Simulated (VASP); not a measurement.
# MgAl2C2 (P-3m1) in VASP: further runs, part 3 of 3

VASP 6.6.1. Earlier steps stand in the parts before.

**6. Single point, PBE**

Contents of INCAR:

```
SYSTEM = MgAl2C2
PREC = Accurate
ENCUT = 220
EDIFF = 1E-6
ISMEAR = 0
SIGMA = 0.05
LREAL = .FALSE.
LASPH = .TRUE.
NELM = 100
ALGO = Normal
ISIF = 2
LWAVE = .FALSE.
LCHARG = .FALSE.
GGA = PE
NBANDS = 16
ADDGRID = .FALSE.
```

Contents of KPOINTS:

```
regular mesh
0
G
  2 2 1
  0 0 0
```

Contents of POSCAR:

```
MgAl2C2
1.0
    3.3770000000      0.0000000000      0.0000000000
   -1.6885000000      2.9245677886      0.0000000000
    0.0000000000      0.0000000000      5.8170000000
Al Mg C
2 1 2
Direct
    0.6232540000      0.3311400000      0.6310950000
    0.3597440000      0.6662180000      0.3878780000
   -0.0133950000     -0.0235380000     -0.0070870000
    0.6544170000      0.3594170000      0.2848510000
    0.3284760000      0.6772230000      0.7309470000
```

Potentials or basis: VASP PAW PBE potentials, release 64 (Al, Mg, C_s).

Command:

```console
$ cat potpaw_PBE.64/Al/POTCAR potpaw_PBE.64/Mg/POTCAR potpaw_PBE.64/C_s/POTCAR > POTCAR
$ mpirun -np 1 vasp_std > vasp.out
```

OUTCAR:

```text
SYSTEM = MgAl2C2
   PREC = Accurate
   ENCUT = 220
   EDIFF = 1E-6
   ISMEAR = 0
   LREAL = .FALSE.
   LASPH = .TRUE.
   NELM = 100
   ISIF = 2
   GGA = PE

 Found      4 irreducible k-points:

 Following reciprocal coordinates:
            Coordinates               Weight
  0.000000  0.000000  0.000000      1.000000
  0.500000  0.000000  0.000000      1.000000
  0.000000  0.500000  0.000000      1.000000
  0.500000  0.500000  0.000000      1.000000
   k-points           NKPTS =      4   k-points in BZ     NKDIM =      4   number of bands    NBANDS=     16
   number of dos      NEDOS =    301   number of ions     NIONS =      5
   total plane-waves  NPLWV =   7168
   dimension x,y,z NGX =    16 NGY =   16 NGZ =   28
   dimension x,y,z NGXF=    32 NGYF=   32 NGZF=   56
   ions per type =               2   1   2
   NGX,Y,Z   is equivalent  to a cutoff of   7.88,  7.88,  8.00 a.u.
   NGXF,Y,Z  is equivalent  to a cutoff of  15.75, 15.75, 16.00 a.u.
 SYSTEM =  MgAl2C2
   PREC   = accura    normal or accurate (medium, high low for compatibility)
   ISTART =      0    job   : 0-new  1-cont  2-samecut
   ICHARG =      2    charge: 1-file 2-atom 10-const
   ISPIN  =      1    spin polarized calculation?
   LNONCOLLINEAR =      F non collinear calculations
   LSORBIT =      F    spin-orbit coupling
[... 59 lines left out ...]
 k-point     1 :       0.0000    0.0000    0.0000
  band No.  band energies     occupation
      1      -6.5485      2.00000
      2      -3.6474      2.00000
      3       0.5838      2.00000
      4       5.5938      2.00000
      5       6.2302      2.00000
      6       6.2819      2.00000
[... 53 lines left out ...]
      3       0.8624      2.00000
      4       1.8422      2.00000
      5       3.5487      2.00000
      6       4.5028      2.00000
[... 8 lines left out ...]
     15      16.1195      0.00000
     16      17.3223      0.00000

------------------------ aborting loop because EDIFF is reached ----------------------------------------

  FORCE on cell =-STRESS in cart. coord.  units (eV):
  Direction    XX          YY          ZZ          XY          YZ          ZX
  --------------------------------------------------------------------------------------
  -------------------------------------------------------------------------------------
  Total        2.6064023      1.6306832     -3.1652595     -2.9491195      0.1416120      0.5325445
  in kB       72.6875808     45.4766405    -88.2730398    -82.2453095      3.9492875     14.8516482
  external PRESSURE =       9.9637272 kB  Pullay stress =       0.0000000 kB

 VOLUME and BASIS-vectors are now :
 -----------------------------------------------------------------------------
  energy-cutoff  :      220.00
  volume of cell :       57.45
      direct lattice vectors                 reciprocal lattice vectors
     3.377000000  0.000000000  0.000000000     0.296120817  0.170965434  0.000000000
    -1.688500000  2.924567789  0.000000000     0.000000000  0.341930867  0.000000000
     0.000000000  0.000000000  5.817000000     0.000000000  0.000000000  0.171909919

 POSITION                                       TOTAL-FORCE (eV/Angst)
 -----------------------------------------------------------------------------------
      1.54560      0.96844      3.67108         2.529981     -0.119010      3.018717
      0.08995      1.94840      2.25629        -3.790101      1.506022     -3.930675
      1.68301      2.85573      5.77577        -0.086889      0.164162      0.752869
      1.60309      1.05114      1.65698         2.098755     -1.287765      0.511621
     -0.03423      1.98058      4.25192        -0.751746     -0.263410     -0.352533
 -----------------------------------------------------------------------------------
    total drift:                               -0.000168      0.000248     -0.000100

  FREE ENERGIE OF THE ION-ELECTRON SYSTEM (eV)
  ---------------------------------------------------
  free  energy   TOTEN  =       -25.2344239882 eV

  energy  without entropy=      -25.2344239882  energy(sigma->0) =      -25.23442399
```

stdout:

```text
POSCAR found type information on POSCAR AlMgC
 POSCAR found :  3 types and       5 ions
 scaLAPACK will be used
 LDA part: xc-table for (Slater+PW92), standard interpolation
 POSCAR, INCAR and KPOINTS ok, starting setup
 FFT: planning ... GRIDC
 FFT: planning ... GRID_SOFT
 FFT: planning ... GRID
 WAVECAR not read
 entering main loop
```

It used 3.2 s of CPU time on 1 thread of Intel(R) Xeon(R) Platinum 8559C (Emerald Rapids), on a shared host, which was overloaded at the time.

The run converged, but a check on its numbers failed (symmetry, net force, bounds or a known fault of this set-up), so they aren't taken as properties of the crystal.

Caveat: the k mesh is coarse (spacing up to 1.08 Å⁻¹), so the values aren't converged; the cutoff lies under the usual one of these potentials, so the numbers hold a large basis-set error; an odd mesh through Γ misses points on the zone boundary, where band edges often lie.

**7. The runs side by side**

| task | level | potentials or basis | cell | k mesh | cutoff (eV) | smearing | gap on the mesh (eV) | pressure (GPa) | largest force (eV/Å) |
| --- | --- | --- | --- | --- | --- | --- | --- | --- | --- |
| relaxation of cell and atoms | PBEsol | VASP PAW PBE potentials, release 64 (Al, Mg, C) | relaxed | 7 × 7 × 4 | 600 | fermi-dirac 0.05 eV | 1.76 | 0.0 | - |
| single point | PBE | VASP PAW PBE potentials, release 64 (Al, Mg, C_s) | as given | 8 × 8 × 4 | 900 | gaussian 0.02 eV | 1.66 | 2.9 | 3.08 |
| single point | PBE | VASP PAW PBE potentials, release 64 (Al, Mg, C_s) | grid = ENCUT=900 k=8x8x4 ISMEAR=0 SIGMA=0.02 PREC=Accurate EDIFF=1e-08 LREAL=False ADDGRID=False LASPH=True; atoms moved at random, drawn with an rms of 0.1 Å | 8 × 8 × 4 | 900 | gaussian 0.02 eV | 1.38 | 8.3 | 5.40 |

Alike in all rows: no spin polarisation.

Caveats: the PAW data sets were made with another functional, which shifts forces and pressure a little (some runs); an odd mesh through Γ misses points on the zone boundary, where band edges often lie (some runs); forces of over 1 eV/Å show positions far from the minimum, so gaps and moduli don't describe the material at rest (some runs).

Total energies depend on the potentials used, so only differences within one code and one set of settings carry meaning.
